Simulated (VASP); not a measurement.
# MnO2 (P4_2/mnm) in VASP: single point with PBEsol

Aim: the single point of MnO2 with PBEsol.

Program: VASP 6.6.1. These are calculated values, not measurements. Logs are shortened: lines on timing, memory, paths and dates and some standing lists are left out, and cuts for length are marked.

**1. The cell of the first run**

It takes space group P4_2/mnm (No. 136, tetragonal). Conventional cell: a = 4.396 Å, b = 4.396 Å, c = 2.841 Å, α = 90.00°, β = 90.00°, γ = 90.00°. Mn (site symmetry mmm) has 6 O at 1.87 to 1.89 Å within 2.5 Å. O (site symmetry m2m) has 3 Mn at 1.87 to 1.89 Å and 1 O at 2.43 Å within 2.5 Å.

**2. Single point, PBEsol, collinear spin, ferromagnetic start**

Contents of INCAR:

```
SYSTEM = MnO2
PREC = Accurate
ENCUT = 520
EDIFF = 1E-6
ISMEAR = -1
SIGMA = 0.05
LREAL = .FALSE.
LASPH = .TRUE.
NELM = 150
ALGO = Normal
ISIF = 2
LWAVE = .FALSE.
LCHARG = .TRUE.
ISPIN = 2
MAGMOM = 4 4 0 0 0 0
LORBIT = 11
LMAXMIX = 4
GGA = PS
LELF = .TRUE.
LVHAR = .TRUE.
NBANDS = 38
```

Contents of KPOINTS:

```
regular mesh
0
G
  6 6 9
  0 0 0
```

Contents of POSCAR:

```
MnO2
1.0
    4.3957752543      0.0000000000      0.0000000000
    0.0000000000      4.3957752543      0.0000000000
    0.0000000000      0.0000000000      2.8406865535
Mn O
2 4
Direct
    0.0000000000      0.0000000000      0.0000000000
    0.5000000000      0.5000000000      0.5000000000
    0.3047446261      0.3047446261      0.0000000000
    0.1952553739      0.8047446261      0.5000000000
    0.6952553739      0.6952553739      0.0000000000
    0.8047446261      0.1952553739      0.5000000000
```

Potentials or basis: VASP PAW PBE potentials, release 64 (Mn_pv, O).

Started as:

```bash
> cat potpaw_PBE.64/Mn_pv/POTCAR potpaw_PBE.64/O/POTCAR > POTCAR
> mpirun -np 1 vasp_std > vasp.out
```

OUTCAR:

```text
SYSTEM = MnO2
   PREC = Accurate
   ENCUT = 520
   EDIFF = 1E-6
   ISMEAR = -1
   LREAL = .FALSE.
   LASPH = .TRUE.
   NELM = 150
   ISIF = 2
   ISPIN = 2
   LORBIT = 11
   GGA = PS

 ion  position               nearest neighbor table
   1  0.000  0.000  0.000-   4 1.87   6 1.87   4 1.87   6 1.87   5 1.89   3 1.89
   2  0.500  0.500  0.500-   3 1.87   5 1.87   3 1.87   5 1.87   4 1.89   6 1.89
   3  0.305  0.305  0.000-   2 1.87   2 1.87   1 1.89
   4  0.195  0.805  0.500-   1 1.87   1 1.87   2 1.89
   5  0.695  0.695  0.000-   2 1.87   2 1.87   1 1.89
   6  0.805  0.195  0.500-   1 1.87   1 1.87   2 1.89

  LATTYP: Found a simple tetragonal cell.
 ALAT       =     4.3957752543
 C/A-ratio  =     0.6462310717

  Lattice vectors:

 A1 = (   4.3957752543,   0.0000000000,   0.0000000000)
 A2 = (   0.0000000000,   4.3957752543,   0.0000000000)
 A3 = (   0.0000000000,   0.0000000000,   2.8406865535)

Analysis of symmetry for initial positions (statically):
=====================================================================
 Subroutine PRICEL returns:
 Original cell was already a primitive cell.

 Routine SETGRP: Setting up the symmetry group for a
 simple tetragonal supercell.

 Subroutine GETGRP returns: Found 16 space group operations
 (whereof  8 operations were pure point group operations)
 out of a pool of 16 trial point group operations.

The static configuration has the point symmetry D_2h.
 The point group associated with its full space group is D_4h.

Analysis of symmetry for dynamics (positions and initial velocities):
=====================================================================
 Subroutine PRICEL returns:
 Original cell was already a primitive cell.

 Routine SETGRP: Setting up the symmetry group for a
 simple tetragonal supercell.

 Subroutine GETGRP returns: Found 16 space group operations
 (whereof  8 operations were pure point group operations)
 out of a pool of 16 trial point group operations.

The dynamic configuration has the point symmetry D_2h.
 The point group associated with its full space group is D_4h.

Analysis of structural, dynamic, and magnetic symmetry:
=====================================================================
 Subroutine PRICEL returns:
 Original cell was already a primitive cell.

 Routine SETGRP: Setting up the symmetry group for a
 simple tetragonal supercell.

 Subroutine GETGRP returns: Found 16 space group operations
 (whereof  8 operations were pure point group operations)
 out of a pool of 16 trial point group operations.

The overall configuration has the point symmetry D_2h.
 The point group associated with its full space group is D_4h.

 Subroutine INISYM returns: Found 16 space group operations
 (whereof  8 operations are pure point group operations),
 and found     1 'primitive' translations

----------------------------------------------------------------------------------------

                                     Primitive cell

  volume of cell :      54.8901

  direct lattice vectors                    reciprocal lattice vectors
     4.395775254  0.000000000  0.000000000     0.227491157  0.000000000  0.000000000
     0.000000000  4.395775254  0.000000000     0.000000000  0.227491157  0.000000000
     0.000000000  0.000000000  2.840686553     0.000000000  0.000000000  0.352027575

  length of vectors
     4.395775254  4.395775254  2.840686553     0.227491157  0.227491157  0.352027575

  position of ions in fractional coordinates (direct lattice)
     0.000000000  0.000000000  0.000000000
     0.500000000  0.500000000  0.500000000
     0.304744626  0.304744626  0.000000000
     0.195255374  0.804744626  0.500000000
     0.695255374  0.695255374  0.000000000
     0.804744626  0.195255374  0.500000000

  ion indices of the primitive-cell ions
   primitive index   ion index
                 1           1
                 2           2
                 3           3
                 4           4
                 5           5
                 6           6

[... 31 lines left out ...]
  0.500000  0.000000  0.000000      2.000000
  0.166667  0.166667  0.000000      4.000000
  0.333333  0.166667  0.000000      8.000000
[... 16 lines left out ...]
  0.333333  0.000000  0.222222      8.000000
  0.500000  0.000000  0.222222      4.000000
 [... further k-points ...]
   k-points           NKPTS =     50   k-points in BZ     NKDIM =     50   number of bands    NBANDS=     38
   number of dos      NEDOS =    301   number of ions     NIONS =      6
   total plane-waves  NPLWV =  31104
   dimension x,y,z NGX =    36 NGY =   36 NGZ =   24
   dimension x,y,z NGXF=    72 NGYF=   72 NGZF=   48
   ions per type =               2   4
   NGX,Y,Z   is equivalent  to a cutoff of  13.62, 13.62, 14.05 a.u.
   NGXF,Y,Z  is equivalent  to a cutoff of  27.23, 27.23, 28.09 a.u.
 SYSTEM =  MnO2
   PREC   = accura    normal or accurate (medium, high low for compatibility)
   ISTART =      0    job   : 0-new  1-cont  2-samecut
   ICHARG =      2    charge: 1-file 2-atom 10-const
   ISPIN  =      2    spin polarized calculation?
   LNONCOLLINEAR =      F non collinear calculations
   LSORBIT =      F    spin-orbit coupling
   LASPH  =      T    aspherical Exc in radial PAW
   ENCUT  =  520.0 eV  38.22 Ry    6.18 a.u.   8.17  8.17  5.28*2*pi/ulx,y,z
   NELM   =    150;   NELMIN=  2; NELMDL= -5     # of ELM steps
   EDIFF  = 0.1E-05   stopping-criterion for ELM
   LREAL  =      F    real-space projection
   EDIFFG = 0.1E-04   stopping-criterion for IOM
   NSW    =      0    number of steps for IOM
   IBRION =     -1    ionic relax: 0-MD 1-quasi-New 2-CG
   NFREE  =      0    steps in history (QN), initial steepest desc. (CG)
   ISIF   =      2    stress and relaxation
   ISYM   =      2    0-nonsym 1-usesym 2-fastsym
   POTIM  = 0.5000    time-step for ionic-motion
   TEBEG  =    0.0;   TEEND  =   0.0 temperature during run
   PSTRESS=    0.0 pullay stress
   NELECT =      50.0000    total number of electrons
   NUPDOWN=      -1.0000    fix difference up-down
   EMIN   =  10.00;   EMAX   =-10.00  energy-range for DOS
   EFERMI =   0.00;   METHOD = LEGACY
   ISMEAR =    -1;   SIGMA  =   0.05  broadening in eV -4-tet -1-fermi 0-gaus
   EFERMI_NEDOS =   21; number of points for ismear=-14 and -15
   IALGO  =     38    algorithm
   IMIX   =      4    mixing-type and parameters
     AMIX     =   0.40;   BMIX     =  1.00
     AMIX_MAG =   1.60;   BMIX_MAG =  1.00
  volume/ion in A,a.u.               =       9.15        61.74
  Fermi-wavevector in a.u.,A,eV,Ry     =   1.586963  2.998925 34.265604  2.518451
  Thomas-Fermi vector in A             =   2.686193
   LORBIT       =     11    0 simple, 1 ext, 2 COOP (PROOUT), +10 PAW based schemes
   GGA     = PS    functional components
   LHFCALC =     F    Hartree Fock is set to
   AEXX    =    0.0000 exact exchange contribution
   IVDW    =     0    specifies the selected vdW correction
   LEPSILON=     F    determine dielectric tensor
   LRPA    =     F    only Hartree local field effects (RPA)
 spin polarized calculation
  energy-cutoff  :      520.00
  volume of cell :       54.89
 maximum number of plane-waves:      1504
 NGX is ok and might be reduce to    36
   NGX = 17   NGY = 17   NGZ = 11

 number of electron      49.9999974 magnetization       5.9425981

 Free energy of the ion-electron system (eV)
  ---------------------------------------------------
  ext. energy  EPLUGINS =         0.00000000
  ---------------------------------------------------
  free energy    TOTEN  =       -50.33989934 eV

  energy without entropy =      -50.33149093  energy(sigma->0) =      -50.33569513

 E-fermi :   5.5473     XC(G=0): -12.3813

 val. band max:        5.5293397804   @ k =   0.1667   0.1667   0.0000
 cond. band min:       5.5769326227   @ k =   0.0000   0.0000   0.1111
 fundamental gap:      0.0475928423
 Fermi energy:         5.5473069587

 spin component 1

 k-point     1 :       0.0000    0.0000    0.0000
  band No.  band energies     occupation
      1     -45.1202      1.00000
      2     -45.1121      1.00000
      3     -45.0413      1.00000
      4     -45.0413      1.00000
      5     -44.9664      1.00000
      6     -44.9664      1.00000
[... 949 lines left out ...]
     36      19.2476      0.00000
     37      20.8712      0.00000

 [... further k-points ...]

 spin component 2

 k-point     1 :       0.0000    0.0000    0.0000
  band No.  band energies     occupation
      1     -42.2138      1.00000
      2     -42.2039      1.00000
      3     -42.1505      1.00000
      4     -42.1505      1.00000
      5     -42.0472      1.00000
      6     -42.0472      1.00000
[... 949 lines left out ...]
     36      19.8341      0.00000
     37      21.3045      0.00000

 [... further k-points ...]

 [bands above 37 left out]

------------------------ aborting loop because EDIFF is reached ----------------------------------------

  FORCE on cell =-STRESS in cart. coord.  units (eV):
  Direction    XX          YY          ZZ          XY          YZ          ZX
  --------------------------------------------------------------------------------------
  -------------------------------------------------------------------------------------
  Total        0.2523525      0.2523525      0.3335183      0.0000000      0.0000000      0.0000000
  in kB        7.3658684      7.3658684      9.7350014      0.0000000      0.0000000      0.0000000
  external PRESSURE =       8.1555794 kB  Pullay stress =       0.0000000 kB

 VOLUME and BASIS-vectors are now :
 -----------------------------------------------------------------------------
  energy-cutoff  :      520.00
  volume of cell :       54.89
      direct lattice vectors                 reciprocal lattice vectors
     4.395775254  0.000000000  0.000000000     0.227491157  0.000000000  0.000000000
     0.000000000  4.395775254  0.000000000     0.000000000  0.227491157  0.000000000
     0.000000000  0.000000000  2.840686553     0.000000000  0.000000000  0.352027575

 POSITION                                       TOTAL-FORCE (eV/Angst)
 -----------------------------------------------------------------------------------
      0.00000      0.00000      0.00000        -0.000000     -0.000000      0.000000
      2.19789      2.19789      1.42034        -0.000000     -0.000000      0.000000
      1.33959      1.33959      0.00000        -0.020838     -0.020838      0.000000
      0.85830      3.53748      1.42034         0.020838     -0.020838      0.000000
      3.05619      3.05619      0.00000         0.020838      0.020838      0.000000
      3.53748      0.85830      1.42034        -0.020838      0.020838      0.000000
 -----------------------------------------------------------------------------------
    total drift:                                0.000000      0.000000      0.000000

  FREE ENERGIE OF THE ION-ELECTRON SYSTEM (eV)
  ---------------------------------------------------
  free  energy   TOTEN  =       -50.3398993394 eV

  energy  without entropy=      -50.3314909279  energy(sigma->0) =      -50.33569513

 total charge

# of ion       s       p       d       tot
------------------------------------------
    1        0.364   6.490   4.930  11.784
    2        0.364   6.490   4.930  11.784
    3        1.564   3.452   0.000   5.016
    4        1.564   3.452   0.000   5.016
    5        1.564   3.452   0.000   5.016
    6        1.564   3.452   0.000   5.016
--------------------------------------------------
tot          6.984  26.788   9.860  43.632

 magnetization (x)

# of ion       s       p       d       tot
------------------------------------------
    1        0.016   0.029   2.611   2.656
    2        0.016   0.029   2.611   2.656
    3        0.001   0.099   0.000   0.100
    4        0.001   0.099   0.000   0.100
    5        0.001   0.099   0.000   0.100
    6        0.001   0.099   0.000   0.100
--------------------------------------------------
tot          0.035   0.456   5.222   5.713
```

Wall time 91 s (1 thread of Intel Xeon 6975P-C (Granite Rapids), shared host); peak memory 0.29 GiB.

Results:

```
Free energy                                           : -50.3399 eV
Pressure                                              : 0.8 GPa
Largest force                                         : 0.029 eV/Å
Net moment                                            : 5.94 μB per cell
Site moments                                          : Mn +2.66; O +0.10 μB
Valence electrons inside the program's atomic spheres : Mn 11.78; O 5.02
```

Forces on the atoms (eV/Å):
```
Mn   0.000  0.000  0.000
Mn   0.000  0.000  0.000
O   -0.021 -0.021  0.000
O    0.021 -0.021  0.000
O    0.021  0.021  0.000
O   -0.021  0.021  0.000
```

Caveat: the PAW data sets were made with another functional, which shifts forces and pressure a little; semilocal functionals often make such compounds metallic where correlation or magnetic order opens a gap, which also shifts bond lengths; the run started ferromagnetic, and an antiferromagnetic order may lie lower in energy.
